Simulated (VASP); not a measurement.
# Cu2SeS with TPSS + D2: from relaxation to properties, part 4 of 4

Wanted: the relaxed cell of Cu2SeS and its properties. The cell is invented: it takes the structure of a Materials Project entry for CuS (space group 216 there), with some of its atoms replaced by other elements, volume scaled by an estimate. It may not be a known or stable phase. Left out of this account: at least 1 further run (core levels: core levels are not valid at this level).

VASP 6.6.1, plane waves and PAW; the level of theory is named at each step.

So far. Step 4 (Density, ELF and potential (TPSS + D2)): In this run the pressure is 0.03 GPa, small enough to go on; single stress components reach 0.04 GPa. Step 5 (Band structure (TPSS + D2)): There is no gap at this level. The relaxed cell has a = 3.663, c = 18.285 Å (conventional setting).

## 6. Total and projected DOS (TPSS + D2)

Level of this step: TPSS with D2, no spin polarisation; plane waves and PAW (Se, Cu, S); invented cell (VASP).

Here the states are counted by energy and projected on the atoms. The mesh is finer than in the run before.

INCAR

```
SYSTEM = Cu2SeS
PREC = Accurate
ENCUT = 400
EDIFF = 1E-06
NELM = 100
ISMEAR = -5
SIGMA = 0.05
LREAL = .FALSE.
ALGO = Normal
METAGGA = TPSS
IVDW = 10
LASPH = .TRUE.
NBANDS = 31
LORBIT = 11
LWAVE = .FALSE.
LCHARG = .FALSE.
KPAR = 2
NEDOS = 2001
```

POSCAR

```
Cu2SeS
1.0
    1.8315261893      1.0574321058      6.0951431611
   -1.8315261893      1.0574321058      6.0951431611
    0.0000000000     -2.1148642116      6.0951431611
Se Cu S
1 2 1
Direct
    0.0030123159      0.0030123159      0.0030123159
    0.1313189986      0.1313189986      0.1313189986
    0.6173115375      0.6173115375      0.6173115375
    0.4983571479      0.4983571479      0.4983571479
```

KPOINTS

```
Automatic mesh
0
Gamma
11 11 11
0 0 0
```

PAW data sets: Se, Cu and S (PBE family, release 64).

The run is started by

```bash
$ mpirun -np 2 vasp_std
```

Log:

```text
[... set-up lines as in an earlier step ...]
 entering main loop
       N       E                     dE             d eps       ncg     rms          rms(c)
DAV:   1     0.208934460663E+03    0.20893E+03   -0.12250E+04  9090   0.116E+03
DAV:   2    -0.217905147223E+02   -0.23072E+03   -0.21074E+03  9598   0.271E+02
DAV:   3    -0.452624882283E+02   -0.23472E+02   -0.22120E+02 11074   0.961E+01
DAV:   4    -0.460857982193E+02   -0.82331E+00   -0.81961E+00 11298   0.183E+01
DAV:   5    -0.461098312606E+02   -0.24033E-01   -0.24031E-01 11917   0.302E+00    0.167E+01
DAV:   6    -0.475326398727E+02   -0.14228E+01   -0.31158E+01 12699   0.137E+02    0.123E+01
DAV:   7    -0.441720080292E+02    0.33606E+01   -0.10343E+01 12047   0.862E+01    0.296E+00
DAV:   8    -0.442807893453E+02   -0.10878E+00   -0.13274E+00 14468   0.285E+01    0.336E+00
DAV:   9    -0.441978323961E+02    0.82957E-01   -0.32599E-01 14183   0.237E+01    0.159E+00
DAV:  10    -0.441931788225E+02    0.46536E-02   -0.75323E-02 14875   0.639E+00    0.493E-01
DAV:  11    -0.441926450082E+02    0.53381E-03   -0.11608E-02 14299   0.118E+00    0.353E-01
DAV:  12    -0.441909789633E+02    0.16660E-02   -0.27273E-03 13578   0.559E-01    0.985E-02
DAV:  13    -0.441908901017E+02    0.88862E-04   -0.12643E-03 13383   0.275E-01    0.782E-02
DAV:  14    -0.441908746856E+02    0.15416E-04   -0.11462E-04 10256   0.685E-02    0.108E-02
DAV:  15    -0.441908823299E+02   -0.76443E-05   -0.18248E-05 14030   0.622E-02    0.654E-03
DAV:  16    -0.441908825620E+02   -0.23205E-06   -0.63112E-07  7864   0.110E-02
   1 F= -.45798758E+02 E0= -.45798758E+02  d E =0.000000E+00
 -----------------------------------------------------------------------------
|                                                                             |
|           W    W    AA    RRRRR   N    N  II  N    N   GGGG   !!!           |
|           W    W   A  A   R    R  NN   N  II  NN   N  G    G  !!!           |
|           W    W  A    A  R    R  N N  N  II  N N  N  G       !!!           |
|           W WW W  AAAAAA  RRRRR   N  N N  II  N  N N  G  GGG   !            |
|           WW  WW  A    A  R   R   N   NN  II  N   NN  G    G                |
|           W    W  A    A  R    R  N    N  II  N    N   GGGG   !!!           |
|                                                                             |
|     Tetrahedron method does not include variations of the Fermi             |
|     occupations, so forces and stress will be inaccurate. We suggest        |
|     using a different smearing scheme ISMEAR = 1 or 2 for metals in         |
|     relaxations.                                                            |
|                                                                             |
 -----------------------------------------------------------------------------
```

Elapsed: 11 min, on 2 MPI ranks of Intel Xeon 6975P-C (Granite Rapids), shared host; peak memory 0.78 GiB.

From OUTCAR (step 6):

```text
   k-points           NKPTS =    146   k-points in BZ     NKDIM =    146   number of bands    NBANDS=     31

   NELECT =      34.0000    total number of electrons

 E-fermi :   4.5299

 k-point     1 :       0.0000    0.0000    0.0000
  band No.  band energies     occupation
    ...
      9       1.7262      2.00000
     10       1.7262      2.00000
     11       1.8793      2.00000
     12       1.8793      2.00000
     13       1.9569      2.00000
     14       4.7395      0.33552
     15       4.7395      0.00000
     16       5.7760      0.00000
     17       5.9529      0.00000
     18       5.9529      0.00000
    ...

  Edisp (eV):   -1.60788

  Total       0.04508     0.04508    -0.02745     0.00000     0.00000     0.00000
  in kB       1.01976     1.01976    -0.62083     0.00000     0.00000     0.00000
  external pressure =        0.47 kB  Pullay stress =        0.00 kB

 POSITION                                       TOTAL-FORCE (eV/Angst)
 -----------------------------------------------------------------------------------
      0.00000      0.00000      0.05508         0.000000     -0.000000      0.010307
      0.00000      0.00000      2.40122         0.000000      0.000000     -0.001489
      0.00000      0.00000     11.28781         0.000000      0.000000      0.000481
      0.00000      0.00000      9.11267         0.000000      0.000000     -0.009299
 -----------------------------------------------------------------------------------
    total drift:                                0.000000     -0.000005      0.002462

  FREE ENERGIE OF THE ION-ELECTRON SYSTEM (eV)
  ---------------------------------------------------
  free  energy   TOTEN  =       -45.7987576581 eV

  energy  without entropy=      -45.7987576581  energy(sigma->0) =      -45.79875766

[... 7 parts as in an earlier step ...]

[... 10 further parts left out ...]
```

With tetrahedra the forces and stress of a metal are not exact derivatives of the energy.

Numbers from this step:

```yaml
irreducible_k_points: 146
free_energy_toten: -45.80 eV
fermi_energy: 4.530 eV
pressure: 0.04729 GPa
dos_at_the_fermi_level_one_point_of_the_energy_grid: 3.291 states/eV/cell
```

The density of states has structure finer than the step of the table below, so its rows give means over 0.5 eV, whole bins alone (the curve runs from -12.0 to 5.12 eV). Peaks (eV: height): total -4.29: 11.7, -3.81: 13.1, -2.84: 24.8, -2.70: 30.6; Cu d -3.81: 7.68, -2.84: 22.7, -2.70: 28.5, -2.42: 6.57; Se p -5.33: 0.877, -3.95: 1.57, -3.81: 2.35, -0.48: 0.618; S p -5.40: 1.33, -4.29: 2.01, -3.74: 0.586, -1.04: 0.519; Cu p -4.29: 0.335, -3.95: 0.297, -3.74: 0.400, -1.04: 0.251.

States under -12.0 eV and over 5.1 eV are left out. The density of states by energy, zero at the Fermi level; means over each step; values in states/eV/cell:

```tsv
energy (eV)	total	Cu d	Se p	S p	Cu p	Cu s
-6.5	0	0	0	0	0	0
-6.0	0.298	0.0284	0.0280	0.0650	0.00771	0.0424
-5.5	5.21	0.729	0.601	1.00	0.141	0.646
-5.0	2.42	0.625	0.303	0.395	0.0645	0.195
-4.5	6.09	2.74	0.524	1.06	0.191	0.138
-4.0	8.69	4.78	1.35	0.669	0.259	0.0612
-3.5	1.31	0.726	0.235	0.0727	0.0494	0.00217
-3.0	8.42	7.66	0.0272	0.0194	0.0240	0.0221
-2.5	11.1	10.1	0.0839	0.0509	0.0592	0.0750
-2.0	3.74	2.75	0.152	0.127	0.101	0.0923
-1.5	3.99	2.36	0.288	0.313	0.199	0.0733
-1.0	3.70	1.90	0.332	0.420	0.213	0.0619
-0.5	3.32	1.44	0.506	0.373	0.209	0.0435
0.0	3.18	1.23	0.579	0.433	0.205	0.0265
0.5	1.67	0.613	0.354	0.243	0.0935	0.0110
1.0	0.803	0.286	0.195	0.125	0.0340	0.00294
1.5	0.0511	0.0181	0.0134	0.00860	0.00155	3.9e-5
2.0	0	0	0	0	0	0
2.5	0	0	0	0	0	0
3.0	0	0	0	0	0	0
3.5	0.00407	4.8e-5	8.3e-5	1.2e-4	1.3e-6	6.8e-4
4.0	0.186	0.0192	0.00315	0.00359	0.0148	0.00964
4.5	0.790	0.0718	0.0170	0.0198	0.0669	0.0497
```

The finer mesh and the other smearing move the Fermi level by -0.03 eV from the 7×7×7 run, a small shift, which tests the Fermi level alone. Of the states within 0.3 eV of the Fermi level, the largest shares in the PAW spheres are Cu d 39 %, Se p 18 % and S p 14 %. The rest lies in smaller channels or between the spheres.

## 7. Band structure (TPSS + D2 + SOC)

This step: TPSS with D2, spin-orbit coupling, no spin polarisation; plane waves and PAW (Se, Cu, S); invented cell (VASP 6.6.1).

The mesh alone shows little of the dispersion and can miss band extrema, so KPOINTS_OPT adds a path through the symmetry points after the self-consistent cycle. Spin-orbit coupling needs spinors and the noncollinear program, where each band holds one electron.

INCAR

```
SYSTEM = Cu2SeS
PREC = Accurate
ENCUT = 400
EDIFF = 1E-06
NELM = 100
ISMEAR = -1
SIGMA = 0.05
LREAL = .FALSE.
ALGO = Normal
METAGGA = TPSS
IVDW = 10
LASPH = .TRUE.
LNONCOLLINEAR = .TRUE.
MAGMOM = 0 0 0 0 0 0 0 0 0 0 0 0
NBANDS = 46
GGA_COMPAT = .FALSE.
LSORBIT = .TRUE.
LMAXMIX = 4
LORBIT = 11
LWAVE = .FALSE.
LCHARG = .FALSE.
KPAR = 2
```

POSCAR is that of step 6.

KPOINTS

```
Automatic mesh
0
Gamma
6 6 6
0 0 0
```

KPOINTS_OPT

```
Line mode
16
Line-mode
Reciprocal
  0.00000000   0.00000000   0.00000000 GAMMA
  0.50000000   0.00000000   0.00000000 L

  0.50000000   0.00000000   0.00000000 L
  0.50000000   0.18673198  -0.18673198 B1

  0.81326802   0.50000000   0.18673198 B
  0.50000000   0.50000000   0.50000000 Z

  0.50000000   0.50000000   0.50000000 Z
  0.00000000   0.00000000   0.00000000 GAMMA

  0.00000000   0.00000000   0.00000000 GAMMA
  0.34336599   0.00000000  -0.34336599 X

  0.65663401   0.34336599   0.00000000 Q
  0.50000000   0.50000000   0.00000000 F

  0.50000000   0.50000000   0.00000000 F
  0.65663401   0.65663401   0.18673198 P1

  0.65663401   0.65663401   0.18673198 P1
  0.50000000   0.50000000   0.50000000 Z

  0.50000000   0.00000000   0.00000000 L
  0.81326802   0.34336599   0.34336599 P
```

The run is started by

```bash
$ mpirun -np 2 vasp_ncl
```

Log:

```text
[... set-up lines as in an earlier step ...]
 entering main loop
       N       E                     dE             d eps       ncg     rms          rms(c)
DAV:   1     0.255055984023E+03    0.25506E+03   -0.12336E+04  5152   0.157E+03
DAV:   2    -0.810170399989E+01   -0.26316E+03   -0.25159E+03  5236   0.370E+02
DAV:   3    -0.436681544480E+02   -0.35566E+02   -0.33735E+02  6316   0.160E+02
DAV:   4    -0.460691882308E+02   -0.24010E+01   -0.23755E+01  8088   0.434E+01
[...]
DAV:  16    -0.442272935214E+02    0.12435E-04   -0.88572E-05  7414   0.127E-01    0.110E-02
DAV:  17    -0.442272973930E+02   -0.38715E-05   -0.10537E-05  7468   0.537E-02    0.688E-03
DAV:  18    -0.442272970938E+02    0.29912E-06   -0.11464E-06  4552   0.151E-02
   1 F= -.45835172E+02 E0= -.45820369E+02  d E =-.296061E-01  mag=     0.0000    -0.0000     0.0000
 Start KPOINTS_OPT (optional k-point list driver)
k-point batch [1-56\144]
       N       E                     dE             ncg
DAV:   1     0.179270968640E+05   -0.16273E+05     5152
DAV:   2     0.313493225384E+04   -0.14792E+05     5212
DAV:   3     0.911982020434E+03   -0.22230E+04     5992
DAV:   4     0.755307074999E+03   -0.15667E+03     7202
DAV:   5     0.751287227980E+03   -0.40198E+01     7140
DAV:   6     0.751076913458E+03   -0.21031E+00     8112
```

Wall time 35 min (2 MPI ranks).

The run was cut off at its time limit.

The self-consistent loop had finished, and the limit fell in the path of KPOINTS_OPT; fewer path points or more time would be the way on.

## 8. Outcome

```
relaxed volume                            : 17.71 Å³/atom
relaxed conventional cell a, b, c         : 3.663, 3.663, 18.285 Å; angles 90.0, 90.0, 120.0°
space group after relaxing, within 0.02 Å : R3m (No. 160)
band gap                                  : none, a metal
DOS at the Fermi level                    : 3.29 states/eV/cell
```

In words: With TPSS + D2, Cu2SeS relaxes to 17.71 Å³/atom in space group R3m (held by the symmetry of the run) and comes out as a metal. Not obtained: band structure (TPSS + D2 + SOC), because the run hit its time limit. Band structure (TPSS + D2): Of the bands kept, 5 cross the Fermi level on this path. Spin-orbit coupling is left out of the runs that finished; it would split some degenerate bands. The k-sampling is coarse for a metal, so the Fermi level, pressures and the shape of the cell carry errors. Magnetism was not tested. No search among competing phases was made. All values are for a static lattice at zero temperature.

[Lines on the potential files, build, host, timing and source positions are cut from VASP's logs without a mark.]

[Logs are printed without paths, hosts, clocks, repeated set-up lines and the standing remarks that a program may print on its own settings, such as how far it seeks lower states.]

[Hosts, paths, dates, database ids (printed as entryN), source tags and the programs' standing remarks are cut or masked in the printed files.]

[A measured line is paired with the nearest computed mode of its activity, which favours agreement.]

[In band tables of VASP the shares of atoms and orbitals are scaled to a sum of 1 inside the atoms' spheres.]
